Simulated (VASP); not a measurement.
**GePt under strain**

Aim: follow the pressure of GePt through compression, expansion and shear. All runs use LDA. Left out of this account: 1 further run (fields: a reference on another mesh). The start is a cell from a database of measured crystal structures.

Method: LDA; plane waves and PAW (Ge_d, Pt), in VASP 6.6.1.

Most raw output is cut from this account.

## 1. Set-up

Symmetry: Pnma, No. 62, orthorhombic system. Conventional cell: a = 5.719 Å, b = 3.697 Å, c = 6.084 Å, α = 90.00°, β = 90.00°, γ = 90.00°. Ge has 6 Pt at 2.48 to 2.65 Å nearest. Pt has 6 Ge at 2.48 to 2.65 Å nearest. Farther neighbours are not listed.

Structure file:

```cif
data_structure
_symmetry_space_group_name_H-M 'Pnma'
_symmetry_Int_Tables_number 62
_cell_length_a 5.7190
_cell_length_b 3.6970
_cell_length_c 6.0840
_cell_angle_alpha 90.000
_cell_angle_beta 90.000
_cell_angle_gamma 90.000
_cell_volume 128.63
loop_
_atom_site_label
_atom_site_type_symbol
_atom_site_symmetry_multiplicity
_atom_site_Wyckoff_symbol
_atom_site_fract_x
_atom_site_fract_y
_atom_site_fract_z
_atom_site_occupancy
Ge1 Ge 4 c 0.18500 0.25000 0.59000 1
Pt1 Pt 4 c 0.99950 0.25000 0.19080 1
```

## 2. Bands, cell as listed

The mesh alone shows little of the dispersion and can miss band extrema, so KPOINTS_OPT adds a path through the symmetry points after the self-consistent cycle. LDA, the lowest rung, knows the local density alone.

The input, INCAR:

```
SYSTEM = GePt
PREC = Accurate
ENCUT = 410
EDIFF = 1E-06
NELM = 100
ISMEAR = -1
SIGMA = 0.05
LREAL = .FALSE.
ALGO = Normal
GGA = CA
NBANDS = 71
LASPH = .TRUE.
LORBIT = 11
LWAVE = .FALSE.
LCHARG = .FALSE.
KPAR = 8
```

The input, POSCAR:

```
GePt
1.0
    5.7190000000      0.0000000000      0.0000000000
    0.0000000000      3.6970000000      0.0000000000
    0.0000000000      0.0000000000      6.0840000000
Ge Pt
4 4
Direct
    0.1850000000      0.2500000000      0.5900000000
    0.3150000000      0.7500000000      0.0900000000
    0.6850000000      0.2500000000      0.9100000000
    0.8150000000      0.7500000000      0.4100000000
    0.9995000000      0.2500000000      0.1908000000
    0.5005000000      0.7500000000      0.6908000000
    0.4995000000      0.2500000000      0.3092000000
    0.0005000000      0.7500000000      0.8092000000
```

The input, KPOINTS:

```
Automatic mesh
0
Gamma
5 8 5
0 0 0
```

The input, KPOINTS_OPT:

```
Line mode
12
Line-mode
Reciprocal
  0.00000000   0.00000000   0.00000000 GAMMA
  0.00000000  -0.50000000   0.00000000 X

  0.00000000  -0.50000000   0.00000000 X
 -0.50000000  -0.50000000   0.00000000 S

 -0.50000000  -0.50000000   0.00000000 S
 -0.50000000   0.00000000   0.00000000 Y

 -0.50000000   0.00000000   0.00000000 Y
  0.00000000   0.00000000   0.00000000 GAMMA

  0.00000000   0.00000000   0.00000000 GAMMA
  0.00000000   0.00000000  -0.50000000 Z

  0.00000000   0.00000000  -0.50000000 Z
  0.00000000  -0.50000000  -0.50000000 U

  0.00000000  -0.50000000  -0.50000000 U
 -0.50000000  -0.50000000  -0.50000000 R

 -0.50000000  -0.50000000  -0.50000000 R
 -0.50000000   0.00000000  -0.50000000 T

 -0.50000000   0.00000000  -0.50000000 T
  0.00000000   0.00000000  -0.50000000 Z

 -0.50000000   0.00000000   0.00000000 Y
 -0.50000000   0.00000000  -0.50000000 T

  0.00000000  -0.50000000  -0.50000000 U
  0.00000000  -0.50000000   0.00000000 X

 -0.50000000  -0.50000000   0.00000000 S
 -0.50000000  -0.50000000  -0.50000000 R
```

Potentials, in the order of the species: Ge_d and Pt (LDA family, release 64).

Started as:

```console
> mpirun -np 8 vasp_std
```

It took 46 s on 8 MPI ranks of Intel Xeon 6975P-C (Granite Rapids), shared host; peak memory 3.7 GiB.

Spin-orbit coupling is off here; with elements this heavy it splits and shifts levels by tenths of an eV or more. At this level the cell is under a tension of 2.2 GPa, so at these settings it is away from equilibrium.

Numbers from this step:

```
electronic steps        : 13
electrons               : 96
bands                   : 71
irreducible k points    : 45
symmetry operations     : 8
free energy (TOTEN)     : -54.8110 eV
energy at zero smearing : -54.8028 eV
Fermi energy            : 9.634 eV
pressure                : -2.234 GPa
metallic                : yes
```

The electronic bands at the labelled points (eV, zero at the Fermi level; # counts the bands kept):

| point | #22 | #23 | #24 | #25 | #26 | #27 | #28 | #29 |
| --- | --- | --- | --- | --- | --- | --- | --- | --- |
| Γ | -2.48 | -1.51 | -1.42 | -0.98 | 0.65 | 0.91 | 2.99 | 3.19 |
| 0.45 of the way | -2.38 | -1.15 | -1.08 | -0.64 | 0.56 | 0.93 | 1.22 | 1.99 |
| X | -2.56 | -2.56 | -1.65 | -1.65 | -0.14 | -0.14 | 2.06 | 2.06 |
| 0.45 of the way | -2.31 | -2.31 | -1.76 | -1.76 | 0.13 | 0.13 | 1.40 | 1.40 |
| S | -1.93 | -1.93 | -1.93 | -1.93 | 0.63 | 0.63 | 0.63 | 0.63 |
| 0.45 of the way | -1.78 | -1.78 | -1.15 | -1.15 | 0.58 | 0.58 | 1.75 | 1.75 |
| Y | -2.48 | -2.48 | 0.02 | 0.02 | 1.31 | 1.31 | 2.26 | 2.26 |
| 0.55 of the way | -2.62 | -1.81 | -0.89 | -0.64 | 1.12 | 1.56 | 2.39 | 2.80 |
| Γ | -2.48 | -1.51 | -1.42 | -0.98 | 0.65 | 0.91 | 2.99 | 3.19 |
| 0.55 of the way | -1.99 | -1.70 | -0.78 | -0.36 | 1.08 | 1.20 | 2.32 | 2.33 |
| Z | -1.86 | -1.86 | 0.00 | 0.00 | 1.05 | 1.05 | 1.85 | 1.85 |
| 0.45 of the way | -1.79 | -1.79 | -0.93 | -0.93 | 0.59 | 0.59 | 2.34 | 2.34 |
| U | -2.52 | -2.52 | -2.15 | -2.15 | 0.51 | 0.51 | 1.07 | 1.07 |
| 0.45 of the way | -2.53 | -2.53 | -2.45 | -2.45 | 1.47 | 1.47 | 1.47 | 1.47 |
| R | -2.49 | -2.49 | -2.49 | -2.49 | 2.48 | 2.48 | 2.48 | 2.48 |
| 0.45 of the way | -1.31 | -1.31 | -0.86 | -0.86 | 0.59 | 0.59 | 1.72 | 1.72 |
| T | -1.41 | -1.41 | 0.70 | 0.70 | 1.82 | 1.82 | 2.63 | 2.63 |
| 0.45 of the way | -1.50 | -1.50 | -0.02 | -0.02 | 1.67 | 1.67 | 1.95 | 1.95 |
| Z | -1.86 | -1.86 | 0.00 | 0.00 | 1.05 | 1.05 | 1.85 | 1.85 |
| jump to Y | -2.48 | -2.48 | 0.02 | 0.02 | 1.31 | 1.31 | 2.26 | 2.26 |
| 0.45 of the way | -2.22 | -2.22 | 0.34 | 0.34 | 1.73 | 1.73 | 1.91 | 1.91 |
| T | -1.41 | -1.41 | 0.70 | 0.70 | 1.82 | 1.82 | 2.63 | 2.63 |
| jump to U | -2.52 | -2.52 | -2.15 | -2.15 | 0.51 | 0.51 | 1.07 | 1.07 |
| 0.45 of the way | -2.46 | -2.46 | -2.01 | -2.01 | 0.08 | 0.08 | 1.05 | 1.05 |
| X | -2.56 | -2.56 | -1.65 | -1.65 | -0.14 | -0.14 | 2.06 | 2.06 |
| jump to S | -1.93 | -1.93 | -1.93 | -1.93 | 0.63 | 0.63 | 0.63 | 0.63 |

Of the projections kept (Ge, Pt), the largest for each band there; the rest of the weight can lie on other orbitals:

| point | #22 | #23 | #24 | #25 | #26 | #27 | #28 | #29 |
| --- | --- | --- | --- | --- | --- | --- | --- | --- |
| Γ | Pt 0.68 | Ge 0.59 | Pt 0.81 | Pt 0.86 | Pt 0.81 | Pt 0.61 | Ge 0.66 | Ge 0.73 |
| X | Pt 0.88 | Pt 0.88 | Pt 0.74 | Pt 0.74 | Pt 0.85 | Pt 0.85 | Pt 0.58 | Pt 0.58 |
| S | Pt 0.84 | Pt 0.84 | Pt 0.84 | Pt 0.84 | Pt 0.73 | Pt 0.73 | Pt 0.73 | Pt 0.73 |
| Y | Pt 0.98 | Pt 0.98 | Pt 0.55 | Pt 0.55 | Pt 0.55 | Pt 0.55 | Ge 0.54 | Ge 0.54 |
| Γ | Pt 0.68 | Ge 0.59 | Pt 0.81 | Pt 0.86 | Pt 0.81 | Pt 0.61 | Ge 0.66 | Ge 0.73 |
| Z | Pt 0.75 | Pt 0.75 | Pt 0.80 | Pt 0.80 | Pt 0.57 | Pt 0.57 | Ge 0.60 | Ge 0.60 |

Force by atom:

| atom | x (eV/Å) | y (eV/Å) | z (eV/Å) | size |
| --- | --- | --- | --- | --- |
| Ge1 | 0.0551 | 0.0000 | -0.0798 | 0.0970 |
| Ge2 | -0.0551 | 0.0000 | -0.0798 | 0.0970 |
| Ge3 | 0.0551 | 0.0000 | 0.0798 | 0.0970 |
| Ge4 | -0.0551 | 0.0000 | 0.0798 | 0.0970 |
| Pt5 | -0.0051 | 0.0000 | -0.0089 | 0.0102 |
| Pt6 | 0.0051 | 0.0000 | -0.0089 | 0.0102 |
| Pt7 | -0.0051 | 0.0000 | 0.0089 | 0.0102 |
| Pt8 | 0.0051 | 0.0000 | 0.0089 | 0.0102 |

There is no gap at this level.

## 3. Bands, volume times 1.04

The cell is expanded evenly, with fractional positions held.

INCAR is that of step 2.

Edit POSCAR of step 2 so:

```diff
@@ -2,5 +2,5 @@
 1.0
-    5.7190000000      0.0000000000      0.0000000000
-    0.0000000000      3.6970000000      0.0000000000
-    0.0000000000      0.0000000000      6.0840000000
+    5.7942586304      0.0000000000      0.0000000000
+    0.0000000000      3.7456503159      0.0000000000
+    0.0000000000      0.0000000000      6.1640618128
 Ge Pt
```

KPOINTS is that of step 2.

KPOINTS_OPT is that of step 2.

Started as:

```console
> mpirun -np 8 vasp_std
```

Wall time 56 s (8 MPI ranks); peak memory 4 GiB.

This step gave:

| Quantity | Value |
| --- | --- |
| free energy (TOTEN) | -54.6415 eV |
| energy at zero smearing | -54.6326 eV |
| Fermi energy | 8.982 eV |
| pressure | -8.684 GPa |

Electronic bands along the path, in eV, zero at the Fermi level; # counts the bands kept:

| point | #23 | #24 | #25 | #26 | #27 | #28 | #29 | #30 |
| --- | --- | --- | --- | --- | --- | --- | --- | --- |
| Γ | -2.30 | -1.34 | -1.34 | -0.89 | 0.65 | 0.76 | 2.97 | 3.17 |
| 0.45 of the way | -2.25 | -1.08 | -0.96 | -0.57 | 0.59 | 0.87 | 1.19 | 1.88 |
| X | -2.41 | -2.41 | -1.52 | -1.52 | -0.13 | -0.13 | 1.98 | 1.98 |
| 0.55 of the way | -2.08 | -2.08 | -1.67 | -1.67 | 0.18 | 0.18 | 1.18 | 1.18 |
| S | -1.81 | -1.81 | -1.81 | -1.81 | 0.58 | 0.58 | 0.58 | 0.58 |
| 0.55 of the way | -1.78 | -1.78 | -0.85 | -0.85 | 0.51 | 0.51 | 2.12 | 2.12 |
| Y | -2.33 | -2.33 | -0.01 | -0.01 | 1.35 | 1.35 | 2.19 | 2.19 |
| 0.45 of the way | -2.47 | -1.83 | -0.77 | -0.24 | 0.98 | 1.89 | 2.10 | 2.70 |
| Γ | -2.30 | -1.34 | -1.34 | -0.89 | 0.65 | 0.76 | 2.97 | 3.17 |
| 0.55 of the way | -1.88 | -1.57 | -0.73 | -0.27 | 1.08 | 1.08 | 2.25 | 2.30 |
| Z | -1.74 | -1.74 | 0.01 | 0.01 | 1.09 | 1.09 | 1.76 | 1.76 |
| 0.45 of the way | -1.66 | -1.66 | -0.87 | -0.87 | 0.58 | 0.58 | 2.28 | 2.28 |
| U | -2.36 | -2.36 | -2.01 | -2.01 | 0.51 | 0.51 | 0.95 | 0.95 |
| 0.45 of the way | -2.38 | -2.38 | -2.30 | -2.30 | 1.36 | 1.36 | 1.47 | 1.47 |
| R | -2.34 | -2.34 | -2.34 | -2.34 | 2.40 | 2.40 | 2.40 | 2.40 |
| 0.45 of the way | -1.22 | -1.22 | -0.80 | -0.80 | 0.56 | 0.56 | 1.68 | 1.68 |
| T | -1.34 | -1.34 | 0.71 | 0.71 | 1.75 | 1.75 | 2.62 | 2.62 |
| 0.45 of the way | -1.41 | -1.41 | -0.01 | -0.01 | 1.68 | 1.68 | 1.85 | 1.85 |
| Z | -1.74 | -1.74 | 0.01 | 0.01 | 1.09 | 1.09 | 1.76 | 1.76 |
| jump to Y | -2.33 | -2.33 | -0.01 | -0.01 | 1.35 | 1.35 | 2.19 | 2.19 |
| 0.55 of the way | -1.95 | -1.95 | 0.43 | 0.43 | 1.75 | 1.75 | 1.90 | 1.90 |
| T | -1.34 | -1.34 | 0.71 | 0.71 | 1.75 | 1.75 | 2.62 | 2.62 |
| jump to U | -2.36 | -2.36 | -2.01 | -2.01 | 0.51 | 0.51 | 0.95 | 0.95 |
| 0.45 of the way | -2.28 | -2.28 | -1.87 | -1.87 | 0.07 | 0.07 | 0.98 | 0.98 |
| X | -2.41 | -2.41 | -1.52 | -1.52 | -0.13 | -0.13 | 1.98 | 1.98 |
| jump to S | -1.81 | -1.81 | -1.81 | -1.81 | 0.58 | 0.58 | 0.58 | 0.58 |

Of the projections kept (Ge, Pt), the largest for each band there; the rest of the weight can lie on other orbitals:

| point | #23 | #24 | #25 | #26 | #27 | #28 | #29 | #30 |
| --- | --- | --- | --- | --- | --- | --- | --- | --- |
| Γ | Pt 0.69 | Ge 0.60 | Pt 0.82 | Pt 0.85 | Pt 0.82 | Pt 0.63 | Ge 0.66 | Ge 0.73 |
| X | Pt 0.88 | Pt 0.88 | Pt 0.74 | Pt 0.74 | Pt 0.85 | Pt 0.85 | Pt 0.57 | Pt 0.57 |
| S | Pt 0.85 | Pt 0.85 | Pt 0.85 | Pt 0.85 | Pt 0.74 | Pt 0.74 | Pt 0.74 | Pt 0.74 |
| Y | Pt 0.98 | Pt 0.98 | Pt 0.56 | Pt 0.56 | Pt 0.55 | Pt 0.55 | Ge 0.53 | Ge 0.53 |
| Γ | Pt 0.69 | Ge 0.60 | Pt 0.82 | Pt 0.85 | Pt 0.82 | Pt 0.63 | Ge 0.66 | Ge 0.73 |
| Z | Pt 0.75 | Pt 0.75 | Pt 0.80 | Pt 0.80 | Pt 0.56 | Pt 0.56 | Ge 0.59 | Ge 0.59 |

Force by atom:

| atom | x (eV/Å) | y (eV/Å) | z (eV/Å) | size |
| --- | --- | --- | --- | --- |
| Ge1 | 0.139 | 0.000 | -0.078 | 0.160 |
| Ge2 | -0.139 | 0.000 | -0.078 | 0.160 |
| Ge3 | 0.139 | 0.000 | 0.078 | 0.160 |
| Ge4 | -0.139 | 0.000 | 0.078 | 0.160 |
| Pt5 | -0.116 | 0.000 | 0.053 | 0.128 |
| Pt6 | 0.116 | 0.000 | 0.053 | 0.128 |
| Pt7 | -0.116 | 0.000 | -0.053 | 0.128 |
| Pt8 | 0.116 | 0.000 | -0.053 | 0.128 |

 The pressure is -8.68 GPa.

For the pressure, step 2 gave -2.23 GPa; this run, with cell volume +4.0 %, gives -8.68 GPa.

## 4. Bands, volume times 1.08

INCAR is that of step 3.

Edit POSCAR of step 3 so:

```diff
@@ -2,5 +2,5 @@
 1.0
-    5.7942586304      0.0000000000      0.0000000000
-    0.0000000000      3.7456503159      0.0000000000
-    0.0000000000      0.0000000000      6.1640618128
+    5.8676114634      0.0000000000      0.0000000000
+    0.0000000000      3.7930686449      0.0000000000
+    0.0000000000      0.0000000000      6.2420961957
 Ge Pt
```

KPOINTS is that of step 3.

KPOINTS_OPT is that of step 3.

Started as:

```console
> mpirun -np 8 vasp_std
```

Wall time 57 s (8 MPI ranks); peak memory 4 GiB; 7.5 min of CPU time.

This step gave:

```yaml
free_energy_toten: -54.2895 eV
energy_at_zero_smearing: -54.2794 eV
fermi_energy: 8.380 eV
pressure: -13.65 GPa
```

The electronic bands at the labelled points (eV, zero at the Fermi level; # counts the bands kept):

| point | #23 | #24 | #25 | #26 | #27 | #28 | #29 | #30 |
| --- | --- | --- | --- | --- | --- | --- | --- | --- |
| Γ | -2.14 | -1.26 | -1.19 | -0.81 | 0.63 | 0.65 | 2.94 | 3.14 |
| 0.55 of the way | -2.16 | -0.91 | -0.90 | -0.46 | 0.38 | 0.71 | 1.02 | 1.93 |
| X | -2.27 | -2.27 | -1.40 | -1.40 | -0.12 | -0.12 | 1.90 | 1.90 |
| 0.55 of the way | -1.95 | -1.95 | -1.53 | -1.53 | 0.14 | 0.14 | 1.13 | 1.13 |
| S | -1.70 | -1.70 | -1.70 | -1.70 | 0.54 | 0.54 | 0.54 | 0.54 |
| 0.45 of the way | -1.63 | -1.63 | -0.97 | -0.97 | 0.45 | 0.45 | 1.70 | 1.70 |
| Y | -2.19 | -2.19 | -0.03 | -0.03 | 1.39 | 1.39 | 2.12 | 2.12 |
| 0.45 of the way | -2.32 | -1.72 | -0.72 | -0.15 | 0.87 | 1.89 | 2.05 | 2.67 |
| Γ | -2.14 | -1.26 | -1.19 | -0.81 | 0.63 | 0.65 | 2.94 | 3.14 |
| 0.45 of the way | -1.63 | -1.53 | -0.73 | -0.42 | 0.87 | 1.05 | 2.35 | 2.47 |
| Z | -1.62 | -1.62 | 0.02 | 0.02 | 1.12 | 1.12 | 1.66 | 1.66 |
| 0.45 of the way | -1.54 | -1.54 | -0.82 | -0.82 | 0.58 | 0.58 | 2.23 | 2.23 |
| U | -2.22 | -2.22 | -1.87 | -1.87 | 0.52 | 0.52 | 0.84 | 0.84 |
| 0.45 of the way | -2.24 | -2.24 | -2.16 | -2.16 | 1.26 | 1.26 | 1.47 | 1.47 |
| R | -2.20 | -2.20 | -2.20 | -2.20 | 2.33 | 2.33 | 2.33 | 2.33 |
| 0.55 of the way | -0.95 | -0.95 | -0.20 | -0.20 | 0.40 | 0.40 | 1.41 | 1.41 |
| T | -1.29 | -1.29 | 0.72 | 0.72 | 1.69 | 1.69 | 2.57 | 2.57 |
| 0.55 of the way | -1.38 | -1.38 | -0.06 | -0.06 | 1.52 | 1.52 | 1.75 | 1.75 |
| Z | -1.62 | -1.62 | 0.02 | 0.02 | 1.12 | 1.12 | 1.66 | 1.66 |
| jump to Y | -2.19 | -2.19 | -0.03 | -0.03 | 1.39 | 1.39 | 2.12 | 2.12 |
| 0.45 of the way | -1.98 | -1.98 | 0.28 | 0.28 | 1.76 | 1.76 | 1.79 | 1.79 |
| T | -1.29 | -1.29 | 0.72 | 0.72 | 1.69 | 1.69 | 2.57 | 2.57 |
| jump to U | -2.22 | -2.22 | -1.87 | -1.87 | 0.52 | 0.52 | 0.84 | 0.84 |
| 0.55 of the way | -2.11 | -2.11 | -1.67 | -1.67 | -0.03 | -0.03 | 1.02 | 1.02 |
| X | -2.27 | -2.27 | -1.40 | -1.40 | -0.12 | -0.12 | 1.90 | 1.90 |
| jump to S | -1.70 | -1.70 | -1.70 | -1.70 | 0.54 | 0.54 | 0.54 | 0.54 |

Of the projections kept (Ge, Pt), the largest for each band there; the rest of the weight can lie on other orbitals:

| point | #23 | #24 | #25 | #26 | #27 | #28 | #29 | #30 |
| --- | --- | --- | --- | --- | --- | --- | --- | --- |
| Γ | Pt 0.69 | Pt 0.83 | Ge 0.61 | Pt 0.85 | Pt 0.64 | Pt 0.83 | Ge 0.67 | Ge 0.74 |
| X | Pt 0.89 | Pt 0.89 | Pt 0.75 | Pt 0.75 | Pt 0.85 | Pt 0.85 | Pt 0.57 | Pt 0.57 |
| S | Pt 0.85 | Pt 0.85 | Pt 0.85 | Pt 0.85 | Pt 0.74 | Pt 0.74 | Pt 0.74 | Pt 0.74 |
| Y | Pt 0.98 | Pt 0.98 | Pt 0.57 | Pt 0.57 | Pt 0.54 | Pt 0.54 | Ge 0.53 | Ge 0.53 |
| Γ | Pt 0.69 | Pt 0.83 | Ge 0.61 | Pt 0.85 | Pt 0.64 | Pt 0.83 | Ge 0.67 | Ge 0.74 |
| Z | Pt 0.76 | Pt 0.76 | Pt 0.80 | Pt 0.80 | Pt 0.56 | Pt 0.56 | Ge 0.58 | Ge 0.58 |

Force by atom:

| atom | x (eV/Å) | y (eV/Å) | z (eV/Å) | size |
| --- | --- | --- | --- | --- |
| Ge1 | 0.209 | 0.000 | -0.077 | 0.223 |
| Ge2 | -0.209 | 0.000 | -0.077 | 0.223 |
| Ge3 | 0.209 | 0.000 | 0.077 | 0.223 |
| Ge4 | -0.209 | 0.000 | 0.077 | 0.223 |
| Pt5 | -0.208 | 0.000 | 0.107 | 0.235 |
| Pt6 | 0.208 | 0.000 | 0.107 | 0.235 |
| Pt7 | -0.208 | 0.000 | -0.107 | 0.235 |
| Pt8 | 0.208 | 0.000 | -0.107 | 0.235 |

 The pressure is -13.65 GPa.

For the pressure, step 2 gave -2.23 GPa; this run, with cell volume +8.0 %, gives -13.6 GPa.

## 5. Bands, sheared, principal strains -2.3, -0.2, +2.6 %

The cell is sheared at fixed volume, which lowers its symmetry.

INCAR is that of step 4.

Edit POSCAR of step 4 so:

```diff
@@ -2,5 +2,5 @@
 1.0
-    5.8676114634      0.0000000000      0.0000000000
-    0.0000000000      3.7930686449      0.0000000000
-    0.0000000000      0.0000000000      6.2420961957
+    5.6646850000      0.0244040000     -0.0557450000
+    0.0157750000      3.7281290000      0.0768100000
+   -0.0593030000      0.1264030000      6.0943570000
 Ge Pt
```

KPOINTS is that of step 4.

The input, KPOINTS_OPT:

```
Line mode
12
Line-mode
Reciprocal
  0.00000000  -0.50000000   0.00000000 X
  0.00000000   0.00000000   0.00000000 GAMMA

  0.00000000   0.00000000   0.00000000 GAMMA
 -0.50000000   0.00000000   0.00000000 Y

 -0.50000000  -0.50000000   0.00000000 L
  0.00000000   0.00000000   0.00000000 GAMMA

  0.00000000   0.00000000   0.00000000 GAMMA
  0.50000000   0.00000000  -0.50000000 Z

  0.50000000  -0.50000000  -0.50000000 N
  0.00000000   0.00000000   0.00000000 GAMMA

  0.00000000   0.00000000   0.00000000 GAMMA
  0.00000000   0.00000000  -0.50000000 M

  0.00000000  -0.50000000  -0.50000000 R
  0.00000000   0.00000000   0.00000000 GAMMA
```

Started as:

```console
> mpirun -np 8 vasp_std
```

Wall time 57 s (8 MPI ranks); peak memory 6.6 GiB.

The path and its labels are those of the sheared lattice, so a letter need not mean the same point as in the unstrained cell.

This step gave:

```yaml
electronic_steps: 14
irreducible_k_points: 101
symmetry_operations: 2
free_energy_toten: -54.7252 eV
energy_at_zero_smearing: -54.7162 eV
fermi_energy: 9.607 eV
pressure: -1.722 GPa
```

Electronic bands along the path, in eV, zero at the Fermi level; # counts the bands kept:

| point | #22 | #23 | #24 | #25 | #26 | #27 | #28 | #29 |
| --- | --- | --- | --- | --- | --- | --- | --- | --- |
| X | -2.51 | -2.48 | -1.60 | -1.57 | -0.12 | -0.10 | 2.00 | 2.02 |
| 0.55 of the way | -2.38 | -1.13 | -1.03 | -0.55 | 0.53 | 0.87 | 1.35 | 2.04 |
| Γ | -2.42 | -1.61 | -1.34 | -0.86 | 0.72 | 1.00 | 2.80 | 3.31 |
| 0.55 of the way | -2.58 | -1.87 | -0.69 | -0.40 | 1.13 | 1.99 | 2.32 | 2.66 |
| Y | -2.42 | -2.41 | 0.11 | 0.16 | 1.26 | 1.27 | 2.26 | 2.31 |
| jump to L | -2.03 | -1.95 | -1.86 | -1.72 | 0.38 | 0.44 | 0.78 | 0.82 |
| 0.55 of the way | -1.99 | -1.75 | -1.26 | -0.65 | 0.36 | 0.94 | 1.91 | 2.36 |
| Γ | -2.42 | -1.61 | -1.34 | -0.86 | 0.72 | 1.00 | 2.80 | 3.31 |
| 0.45 of the way | -1.99 | -1.74 | -0.64 | -0.10 | 0.86 | 1.96 | 2.47 | 2.84 |
| Z | -1.45 | -1.30 | 0.75 | 0.87 | 1.84 | 1.87 | 2.51 | 2.57 |
| jump to N | -2.51 | -2.51 | -2.41 | -2.39 | 2.27 | 2.32 | 2.53 | 2.67 |
| 0.45 of the way | -2.08 | -1.34 | -1.16 | -0.48 | -0.12 | 0.66 | 1.21 | 2.16 |
| Γ | -2.42 | -1.61 | -1.34 | -0.86 | 0.72 | 1.00 | 2.80 | 3.31 |
| 0.55 of the way | -1.95 | -1.62 | -0.69 | -0.43 | 1.12 | 1.28 | 2.02 | 2.53 |
| M | -1.79 | -1.77 | 0.04 | 0.06 | 0.95 | 0.99 | 1.84 | 1.93 |
| jump to R | -2.56 | -2.44 | -2.16 | -2.01 | 0.63 | 0.63 | 1.05 | 1.10 |
| 0.45 of the way | -1.64 | -1.61 | -1.50 | -0.59 | -0.47 | 1.18 | 2.09 | 2.24 |
| Γ | -2.42 | -1.61 | -1.34 | -0.86 | 0.72 | 1.00 | 2.80 | 3.31 |

Of the projections kept (Ge, Pt), the largest for each band there; the rest of the weight can lie on other orbitals:

| point | #22 | #23 | #24 | #25 | #26 | #27 | #28 | #29 |
| --- | --- | --- | --- | --- | --- | --- | --- | --- |
| X | Pt 0.84 | Pt 0.82 | Pt 0.74 | Pt 0.72 | Pt 0.85 | Pt 0.85 | Pt 0.63 | Pt 0.61 |
| Γ | Pt 0.68 | Ge 0.58 | Pt 0.79 | Pt 0.86 | Pt 0.77 | Pt 0.63 | Ge 0.63 | Ge 0.71 |
| Y | Pt 0.98 | Pt 0.98 | Pt 0.54 | Pt 0.55 | Pt 0.55 | Pt 0.56 | Ge 0.53 | Ge 0.54 |
| L | Pt 0.86 | Pt 0.86 | Pt 0.84 | Pt 0.83 | Pt 0.76 | Pt 0.76 | Pt 0.72 | Pt 0.70 |
| Γ | Pt 0.68 | Ge 0.58 | Pt 0.79 | Pt 0.86 | Pt 0.77 | Pt 0.63 | Ge 0.63 | Ge 0.71 |
| Z | Pt 0.65 | Pt 0.64 | Pt 0.57 | Pt 0.56 | Ge 0.50 | Ge 0.51 | Pt 0.51 | Pt 0.65 |

Force by atom:

| atom | x (eV/Å) | y (eV/Å) | z (eV/Å) | size |
| --- | --- | --- | --- | --- |
| Ge1 | 0.078 | 0.215 | -0.037 | 0.231 |
| Ge2 | 0.020 | 0.294 | -0.008 | 0.295 |
| Ge3 | -0.020 | -0.294 | 0.008 | 0.295 |
| Ge4 | -0.078 | -0.215 | 0.037 | 0.231 |
| Pt5 | 0.013 | 0.054 | 0.108 | 0.121 |
| Pt6 | -0.023 | 0.106 | -0.036 | 0.114 |
| Pt7 | 0.023 | -0.106 | 0.036 | 0.114 |
| Pt8 | -0.013 | -0.054 | -0.108 | 0.121 |

 The pressure is -1.72 GPa, and the symmetry operations fall from 8 to 2.

[end of part 1 of 2]

[Lines on the potential files, build, host, timing and source positions are cut from VASP's logs without a mark.]

[Logs are printed without paths, hosts, clocks, repeated set-up lines and the standing remarks that a program may print on its own settings, such as how far it seeks lower states.]

[Hosts, paths, dates, database ids (printed as entryN), source tags and the programs' standing remarks are cut or masked in the printed files.]

[A measured line is paired with the nearest computed mode of its activity, which favours agreement.]

[In band tables of VASP the shares of atoms and orbitals are scaled to a sum of 1 inside the atoms' spheres.]
